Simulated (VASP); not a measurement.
# P in VASP: notebook

The runs below take P through single point, with PBE.

Everything below comes from runs of VASP 6.6.1. Logs are shortened: lines on timing, memory, paths and dates and some standing lists are left out, and cuts for length are marked.

### 1 The cell of the first run

The cell holds a slab with vacuum, 12 atoms: a = 3.310 Å, b = 5.880 Å, c = 27.887 Å, α = 90.00°, β = 90.00°, γ = 106.35°.

### 2 Single point, PBE

INCAR reads:

```
SYSTEM = P
ALGO = Normal ; DIPOL = 0.5 0.5 0.500
EDIFF = 1E-7 ; ENCUT = 520
GGA = PE ; IDIPOL = 3
ISIF = 2 ; ISMEAR = 0
LASPH = .TRUE. ; LCHARG = .TRUE.
LDIPOL = .TRUE. ; LELF = .TRUE.
LREAL = .FALSE. ; LVACPOTAV = .TRUE.
LVHAR = .TRUE. ; LWAVE = .FALSE.
NBANDS = 42 ; NELM = 100
PREC = Accurate ; SIGMA = 0.05
```

KPOINTS reads:

```
k-points
0
G
  1 6 1
  0 0 0
```

POSCAR reads:

```
P
1.0
    3.3104324780      0.0000000000      0.0000000000
   -1.6552162390      5.6427178935      0.0000000000
    0.0000000000      0.0000000000     27.8868311752
P
12
Direct
    0.9059292215      0.8118584429      0.2689441462
    0.4059292215      0.8118584429      0.3224604204
    0.5940707785      0.1881415571      0.3506632329
    0.0940707785      0.1881415571      0.4041795071
    0.9059292215      0.8118584429      0.4323823195
    0.4059292215      0.8118584429      0.4858985938
    0.5940707785      0.1881415571      0.5141014062
    0.0940707785      0.1881415571      0.5676176805
    0.9059292215      0.8118584429      0.5958204929
    0.4059292215      0.8118584429      0.6493367671
    0.5940707785      0.1881415571      0.6775395796
    0.0940707785      0.1881415571      0.7310558538
```

Potentials or basis: VASP PAW PBE potentials, release 64 (P).

Run with:

```bash
$ cat potpaw_PBE.64/P/POTCAR > POTCAR
$ mpirun -np 1 vasp_std > vasp.out
```

OUTCAR:

```text
SYSTEM = P
   EDIFF = 1E-7
   ENCUT = 520
   GGA = PE
   ISIF = 2
   ISMEAR = 0
   LASPH = .TRUE.
   LREAL = .FALSE.
   NELM = 100
   PREC = Accurate

 ion  position               nearest neighbor table
   1  0.906  0.812  0.269-   2 2.23   2 2.23
   2  0.406  0.812  0.322-   1 2.23   1 2.23   3 2.26
   3  0.594  0.188  0.351-   4 2.23   4 2.23   2 2.26
   4  0.094  0.188  0.404-   3 2.23   3 2.23   5 2.26
   5  0.906  0.812  0.432-   6 2.23   6 2.23   4 2.26
   6  0.406  0.812  0.486-   5 2.23   5 2.23   7 2.26
   7  0.594  0.188  0.514-   8 2.23   8 2.23   6 2.26
   8  0.094  0.188  0.568-   7 2.23   7 2.23   9 2.26
   9  0.906  0.812  0.596-  10 2.23  10 2.23   8 2.26
  10  0.406  0.812  0.649-   9 2.23   9 2.23  11 2.26
  11  0.594  0.188  0.678-  12 2.23  12 2.23  10 2.26
  12  0.094  0.188  0.731-  11 2.23  11 2.23

  LATTYP: Found a base centered orthorhombic cell.
 ALAT       =     3.3104324780
 B/A-ratio  =     3.4090517967
 C/A-ratio  =     8.4239238711

  Lattice vectors:

 A1 = (   1.6552162390,  -5.6427178935,   0.0000000000)
 A2 = (   1.6552162390,   5.6427178935,   0.0000000000)
 A3 = (   0.0000000000,   0.0000000000,  27.8868311752)

Analysis of symmetry for initial positions (statically):
=====================================================================
 Subroutine PRICEL returns:
 Original cell was already a primitive cell.

 Routine SETGRP: Setting up the symmetry group for a
 base centered orthorhombic supercell.

 Subroutine GETGRP returns: Found  4 space group operations
 (whereof  4 operations were pure point group operations)
 out of a pool of  8 trial point group operations.

The static configuration has the point symmetry C_2h.

Analysis of symmetry for dynamics (positions and initial velocities):
=====================================================================
 Subroutine PRICEL returns:
 Original cell was already a primitive cell.

 Routine SETGRP: Setting up the symmetry group for a
 base centered orthorhombic supercell.

 Subroutine GETGRP returns: Found  4 space group operations
 (whereof  4 operations were pure point group operations)
 out of a pool of  8 trial point group operations.

The dynamic configuration has the point symmetry C_2h.

 Subroutine INISYM returns: Found  4 space group operations
 (whereof  4 operations are pure point group operations),
 and found     1 'primitive' translations

----------------------------------------------------------------------------------------

                                     Primitive cell

  volume of cell :     520.9214

  direct lattice vectors                    reciprocal lattice vectors
     3.310432478  0.000000000  0.000000000     0.302075335  0.088609782  0.000000000
    -1.655216239  5.642717894  0.000000000     0.000000000  0.177219563  0.000000000
     0.000000000  0.000000000 27.886831175     0.000000000  0.000000000  0.035859219

  length of vectors
     3.310432478  5.880476683 27.886831175     0.314803433  0.177219563  0.035859219

  position of ions in fractional coordinates (direct lattice)
     0.905929222  0.811858443  0.268944146
     0.405929222  0.811858443  0.322460420
     0.594070778  0.188141557  0.350663233
     0.094070778  0.188141557  0.404179507
     0.905929222  0.811858443  0.432382320
     0.405929222  0.811858443  0.485898594
     0.594070778  0.188141557  0.514101406
     0.094070778  0.188141557  0.567617680
     0.905929222  0.811858443  0.595820493
     0.405929222  0.811858443  0.649336767
     0.594070778  0.188141557  0.677539580
     0.094070778  0.188141557  0.731055854

  ion indices of the primitive-cell ions
   primitive index   ion index
                 1           1
                 2           2
                 3           3
                 4           4
                 5           5
                 6           6
                 7           7
                 8           8
                 9           9
                10          10
                11          11
                12          12

----------------------------------------------------------------------------------------

 KPOINTS: k-points

Automatic generation of k-mesh.
 Grid dimensions read from file:
 generate k-points for:    1    6    1

 Generating k-lattice:

  Cartesian coordinates                     Fractional coordinates (reciprocal lattice)
     0.302075335  0.088609782  0.000000000     1.000000000  0.000000000  0.000000000
     0.000000000  0.029536594  0.000000000     0.000000000  0.166666667  0.000000000
     0.000000000  0.000000000  0.035859219     0.000000000  0.000000000  1.000000000

  Length of vectors
     0.314803433  0.029536594  0.035859219

  Shift w.r.t. Gamma in fractional coordinates (k-lattice)
     0.000000000  0.000000000  0.000000000

 Subroutine IBZKPT returns following result:
 ===========================================

 Found      4 irreducible k-points:

 Following reciprocal coordinates:
[... 45 lines left out ...]
  Fermi-wavevector in a.u.,A,eV,Ry     =   0.796528  1.505220  8.632314  0.634457
  Thomas-Fermi vector in A             =   1.903069
   LORBIT       =      0    0 simple, 1 ext, 2 COOP (PROOUT), +10 PAW based schemes
   GGA     = PE    functional components
   LHFCALC =     F    Hartree Fock is set to
   AEXX    =    0.0000 exact exchange contribution
   IVDW    =     0    specifies the selected vdW correction
   LEPSILON=     F    determine dielectric tensor
   LRPA    =     F    only Hartree local field effects (RPA)
 non-spin polarized calculation
 Gauss-broadening in eV      SIGMA  =   0.05
  energy-cutoff  :      520.00
  volume of cell :      520.92
 maximum number of plane-waves:     14038
 NGX is ok and might be reduce to    28
   NGX = 13   NGY = 21   NGZ =103

 dipolmoment           0.000000      0.000000      0.000000 electrons x Angstroem

 number of electron      59.9999996 magnetization

 dipolmoment           0.000000      0.000000     -0.000000 electrons x Angstroem

 Free energy of the ion-electron system (eV)
  ---------------------------------------------------
  ext. energy  EPLUGINS =         0.00000000
  ---------------------------------------------------
  free energy    TOTEN  =       -44.57745175 eV

  energy without entropy =      -44.57738675  energy(sigma->0) =      -44.57741925

 E-fermi :  -0.4594     XC(G=0):  -5.1220

 val. band max:       -0.5782054475   @ k =   0.0000   0.3333   0.0000
 cond. band min:      -0.3475594614   @ k =   0.0000   0.0000   0.0000
 fundamental gap:      0.2306459861
 Fermi energy:        -0.4593921035

 k-point     1 :       0.0000    0.0000    0.0000
  band No.  band energies     occupation
      1     -15.6285      2.00000
      2     -15.1455      2.00000
      3     -14.5470      2.00000
      4     -13.9006      2.00000
      5     -13.2622      2.00000
      6     -13.0764      2.00000
[... 34 lines left out ...]
     41       2.7183      0.00000
     42       2.9974      0.00000

 k-point     2 :       0.0000    0.1667    0.0000
  band No.  band energies     occupation
      1     -15.6044      2.00000
      2     -15.1241      2.00000
      3     -14.5327      2.00000
      4     -13.9026      2.00000
      5     -13.2862      2.00000
      6     -13.1272      2.00000
[... 34 lines left out ...]
     41       2.6055      0.00000
     42       3.0168      0.00000

 k-point     3 :       0.0000    0.3333    0.0000
  band No.  band energies     occupation
      1     -15.5532      2.00000
      2     -15.0787      2.00000
      3     -14.5035      2.00000
      4     -13.9093      2.00000
      5     -13.3371      2.00000
      6     -13.2284      2.00000
[... 34 lines left out ...]
     41       2.6250      0.00000
     42       2.6465      0.00000

 k-point     4 :       0.0000    0.5000    0.0000
  band No.  band energies     occupation
      1     -15.5261      2.00000
      2     -15.0548      2.00000
      3     -14.4885      2.00000
      4     -13.9145      2.00000
      5     -13.3641      2.00000
      6     -13.2787      2.00000
[... 34 lines left out ...]
     41       2.4250      0.00000
     42       2.6674      0.00000

------------------------ aborting loop because EDIFF is reached ----------------------------------------

  FORCE on cell =-STRESS in cart. coord.  units (eV):
  Direction    XX          YY          ZZ          XY          YZ          ZX
  --------------------------------------------------------------------------------------
  -------------------------------------------------------------------------------------
  Total        1.2505124     10.2169539     10.8297199      0.0000000      2.4702292      0.0000000
  in kB        3.8461511     31.4238777     33.3085376      0.0000000      7.5975854      0.0000000
  external PRESSURE =      22.8595222 kB  Pullay stress =       0.0000000 kB

 VOLUME and BASIS-vectors are now :
 -----------------------------------------------------------------------------
  energy-cutoff  :      520.00
  volume of cell :      520.92
      direct lattice vectors                 reciprocal lattice vectors
     3.310432478  0.000000000  0.000000000     0.302075335  0.088609782  0.000000000
    -1.655216239  5.642717894  0.000000000     0.000000000  0.177219563  0.000000000
     0.000000000  0.000000000 27.886831175     0.000000000  0.000000000  0.035859219

 POSITION                                       TOTAL-FORCE (eV/Angst)
 -----------------------------------------------------------------------------------
      1.65522      4.58109      7.50000        -0.000000     -0.703662      0.212841
      0.00000      4.58109      8.99240        -0.000000     -0.056764     -1.523810
      1.65522      1.06163      9.77889         0.000000      0.748194      0.368357
     -0.00000      1.06163     11.27129         0.000000      0.409906     -0.520551
      1.65522      4.58109     12.05777        -0.000000     -0.156229      0.460370
      0.00000      4.58109     13.55017         0.000000     -0.855922     -0.697602
      1.65522      1.06163     14.33666         0.000000      0.855922      0.697602
     -0.00000      1.06163     15.82906         0.000000      0.156229     -0.460370
      1.65522      4.58109     16.61555         0.000000     -0.409906      0.520551
      0.00000      4.58109     18.10794        -0.000000     -0.748194     -0.368357
      1.65522      1.06163     18.89443         0.000000      0.056764      1.523810
     -0.00000      1.06163     20.38683         0.000000      0.703662     -0.212841
 -----------------------------------------------------------------------------------
    total drift:                                0.000000     -0.000000      0.000000

  FREE ENERGIE OF THE ION-ELECTRON SYSTEM (eV)
  ---------------------------------------------------
  free  energy   TOTEN  =       -44.5774517533 eV

  energy  without entropy=      -44.5773867516  energy(sigma->0) =      -44.57741925

 vacuum level on the upper side and lower side of the slab         5.416         5.416
```

Wall time 6.5 min (1 thread of Intel Xeon 8259CL, shared host); peak memory 0.6 GiB.

What came out:

| Property | Result |
| --- | --- |
| Free energy | -44.5775 eV |
| Largest force | 1.525 eV/Å |
| Band gap on the k mesh | 0.23 eV (least direct gap 0.40 eV) |

Forces in eV/Å, atoms in the order of the input:
```
P    0.000 -0.704  0.213
P    0.000 -0.057 -1.524
P    0.000  0.748  0.368
P    0.000  0.410 -0.521
P    0.000 -0.156  0.460
P    0.000 -0.856 -0.698
P    0.000  0.856  0.698
P    0.000  0.156 -0.460
P    0.000 -0.410  0.521
P    0.000 -0.748 -0.368
P    0.000  0.057  1.524
P    0.000  0.704 -0.213
```

Levels at points of the mesh, in eV from the valence-band top:
```
           k point  band 26  band 27  band 28  band 29  band 30  band 31  band 32  band 33  band 34  band 35
(0.00, 0.00, 0.00)    -1.75    -1.65    -1.01    -0.80    -0.18     0.23     1.61     1.81     1.83     1.88
(0.00, 0.50, 0.00)    -1.30    -0.98    -0.70    -0.53    -0.04     0.54     1.05     1.39     1.77     1.80
```

Caveat: the k points lie up to 1.90 Å⁻¹ apart, too coarse for converged energies, forces and pressures.

### 3 Single point, PBE

INCAR reads:

```
SYSTEM = P
PREC = Accurate
ENCUT = 520
EDIFF = 1E-6
ISMEAR = 0
SIGMA = 0.05
LREAL = .False.
LASPH = .True.
NELM = 100
ALGO = Normal
ISIF = 2
LWAVE = .False.
LCHARG = .True.
LDIPOL = .True.
IDIPOL = 3
DIPOL = 0.5 0.5 0.500
GGA = PE
LELF = .True.
LVHAR = .True.
LVACPOTAV = .True.
NBANDS = 42
ISYM = 0
```

KPOINTS reads:

```
Automatic mesh
0
Gamma
  5 3 1
  0 0 0
```

POSCAR is that of step 2.

Potentials or basis: VASP PAW PBE potentials, release 64 (P).

Run with:

```bash
$ cat potpaw_PBE.64/P/POTCAR > POTCAR
$ mpirun -np 1 vasp_std > vasp.out
```

It took 14 min on 1 thread of Intel Xeon 8259CL, shared host; peak memory 0.64 GiB.

The run converged. Its results:

- Free energy: -62.7219 eV
- Largest force: 1.469 eV/Å
- Band gap on the k mesh: zero (bands 30 and 31 overlap by 0.38 eV)

Forces on the atoms (eV/Å):
```
P   -0.003 -0.014  1.452
P    0.002 -0.094 -1.466
P    0.001  0.014  0.239
P    0.000 -0.048 -0.086
P    0.001  0.307  0.020
P   -0.001 -0.147 -0.062
P    0.001  0.147  0.062
P   -0.001 -0.307 -0.020
P    0.000  0.049  0.086
P   -0.001 -0.013 -0.239
P   -0.002  0.094  1.466
P    0.003  0.014 -1.452
```

Levels at points of the mesh, in eV from the Fermi level:
| k point | band 28 | band 29 | band 30 | band 31 | band 32 | band 33 |
| --- | --- | --- | --- | --- | --- | --- |
| (0.00, 0.00, 0.00) | -1.02 | -0.83 | -0.14 | 0.27 | 1.58 | 1.79 |

Caveat: the k points lie up to 0.40 Å⁻¹ apart.

### 4 Single point, PBE

This run uses another cell than the first one, of 27.84 Å³/atom.

INCAR reads:

```
SYSTEM = P
ALGO = Normal ; DIPOL = 0.5 0.5 0.500
EDIFF = 1E-7 ; ENCUT = 520
GGA = PE ; IDIPOL = 3
ISIF = 2 ; ISMEAR = 0
ISYM = 0 ; LASPH = .TRUE.
LCHARG = .TRUE. ; LDIPOL = .TRUE.
LELF = .TRUE. ; LREAL = .FALSE.
LVACPOTAV = .TRUE. ; LVHAR = .TRUE.
LWAVE = .FALSE. ; NBANDS = 42
NELM = 100 ; PREC = Accurate
SIGMA = 0.05
```

KPOINTS reads:

```
k-points
0
G
  11 6 1
  0 0 0
```

POSCAR reads:

```
P
1.0
    3.3104324780      0.0000000000      0.0000000000
   -1.6552162390      5.6427178935      0.0000000000
    0.0000000000      0.0000000000     17.8868311752
P
12
Direct
    0.9059292215      0.8118584429      0.1397676299
    0.4059292215      0.8118584429      0.2232032754
    0.5940707785      0.1881415571      0.2671734488
    0.0940707785      0.1881415571      0.3506090943
    0.9059292215      0.8118584429      0.3945792678
    0.4059292215      0.8118584429      0.4780149133
    0.5940707785      0.1881415571      0.5219850867
    0.0940707785      0.1881415571      0.6054207322
    0.9059292215      0.8118584429      0.6493909057
    0.4059292215      0.8118584429      0.7328265512
    0.5940707785      0.1881415571      0.7767967246
    0.0940707785      0.1881415571      0.8602323701
```

Run with:

```bash
$ cat potpaw_PBE.64/P/POTCAR > POTCAR
$ mpirun -np 1 vasp_std > vasp.out
```

It took 25 min on 1 thread of Intel Xeon 8259CL, shared host; peak memory 0.63 GiB.

It converged, with:

```
Free energy            : -62.7783 eV
Largest force          : 1.377 eV/Å
Band gap on the k mesh : zero (bands 30 and 31 overlap by 0.39 eV)
```

Forces in eV/Å, atoms in the order of the input:
```
P    0.000 -0.025  1.377
P    0.000 -0.074 -1.373
P    0.000  0.023  0.176
P    0.000 -0.034 -0.071
P    0.000  0.267 -0.006
P    0.000 -0.132 -0.024
P    0.000  0.132  0.024
P    0.000 -0.267  0.006
P    0.000  0.034  0.071
P    0.000 -0.023 -0.176
P    0.000  0.074  1.373
P    0.000  0.025 -1.377
```

Levels at points of the mesh, in eV from the Fermi level:
```tsv
k point	band 27	band 28	band 29	band 30	band 31	band 32	band 33	band 34
(0.00, 0.00, 0.00)	-1.66	-0.98	-0.85	-0.12	0.25	1.60	1.82	1.85
(0.00, 0.50, 0.00)	-0.97	-0.71	-0.53	0.01	0.56	1.11	1.40	1.83
```

### 5 Single point, PBE

This run uses another cell than the first one.

INCAR reads:

```
SYSTEM = P
PREC = Accurate
ENCUT = 520
EDIFF = 1E-7
ISMEAR = 0
SIGMA = 0.05
LREAL = .FALSE.
LASPH = .TRUE.
NELM = 100
ALGO = Normal
ISIF = 2
LWAVE = .FALSE.
LCHARG = .TRUE.
LDIPOL = .TRUE.
IDIPOL = 3
DIPOL = 0.5 0.5 0.500
GGA = PE
LELF = .TRUE.
LVHAR = .TRUE.
LVACPOTAV = .TRUE.
ISYM = 0
NBANDS = 42
```

KPOINTS reads:

```
Automatic mesh
0
G
  11 6 1
  0 0 0
```

POSCAR reads:

```
P
1.0
    3.3104324780      0.0000000000      0.0000000000
   -1.6552162390      5.6427178935      0.0000000000
    0.0000000000      0.0000000000     19.8868311752
P
12
Direct
    0.9059292215      0.8118584429      0.1759958622
    0.4059292215      0.8118584429      0.2510404630
    0.5940707785      0.1881415571      0.2905885972
    0.0940707785      0.1881415571      0.3656331979
    0.9059292215      0.8118584429      0.4051813322
    0.4059292215      0.8118584429      0.4802259329
    0.5940707785      0.1881415571      0.5197740671
    0.0940707785      0.1881415571      0.5948186678
    0.9059292215      0.8118584429      0.6343668021
    0.4059292215      0.8118584429      0.7094114028
    0.5940707785      0.1881415571      0.7489595370
    0.0940707785      0.1881415571      0.8240041378
```

Run with:

```bash
$ cat potpaw_PBE.64/P/POTCAR > POTCAR
$ mpirun -np 1 vasp_std > vasp.out
```

Wall time 21 min (1 thread of Intel Xeon 8259CL, shared host); peak memory 0.67 GiB.

It converged, with:

| Item | Value |
| --- | --- |
| Free energy | -62.7778 eV |
| Largest force | 1.375 eV/Å |
| Band gap on the k mesh | zero (bands 30 and 31 overlap by 0.37 eV) |

Forces in eV/Å, atoms in the order of the input:
```
P    0.000 -0.030  1.369
P    0.000 -0.075 -1.373
P    0.000  0.025  0.188
P    0.000 -0.031 -0.072
P    0.000  0.265 -0.003
P    0.000 -0.143 -0.035
P    0.000  0.143  0.035
P    0.000 -0.265  0.003
P    0.000  0.031  0.072
P    0.000 -0.025 -0.188
P    0.000  0.075  1.373
P    0.000  0.030 -1.369
```

Levels at points of the mesh, in eV from the Fermi level:
```
           k point  band 27  band 28  band 29  band 30  band 31  band 32  band 33  band 34
(0.00, 0.00, 0.00)    -1.66    -1.00    -0.82    -0.13     0.29     1.61     1.83     1.86
(0.00, 0.50, 0.00)    -0.97    -0.68    -0.52     0.00     0.59     1.12     1.41     1.83
```

### 6 Summary

```tsv
cell	k mesh	gap on the mesh (eV)	largest force (eV/Å)
a = 3.310, b = 5.880, c = 27.887 Å, angles 90.0, 90.0, 106.3°, 12 atoms	1 × 6 × 1	0.23	1.52
a = 3.310, b = 5.880, c = 27.887 Å, angles 90.0, 90.0, 106.3°, 12 atoms	5 × 3 × 1	none	1.47
a = 3.310, b = 5.880, c = 17.887 Å, angles 90.0, 90.0, 106.3°, 12 atoms	11 × 6 × 1	none	1.38
a = 3.310, b = 5.880, c = 19.887 Å, angles 90.0, 90.0, 106.3°, 12 atoms	11 × 6 × 1	none	1.37
```

Alike in all rows: task single point; level PBE; potentials or basis VASP PAW PBE potentials, release 64 (P); no spin polarisation; cutoff (eV) 520; smearing gaussian 0.05 eV.

Caveats: some runs use coarse meshes.

Absolute energies hang on the potentials; compare differences alone.

The gap in the log of VASP goes by the Fermi energy; the results here count the filled bands.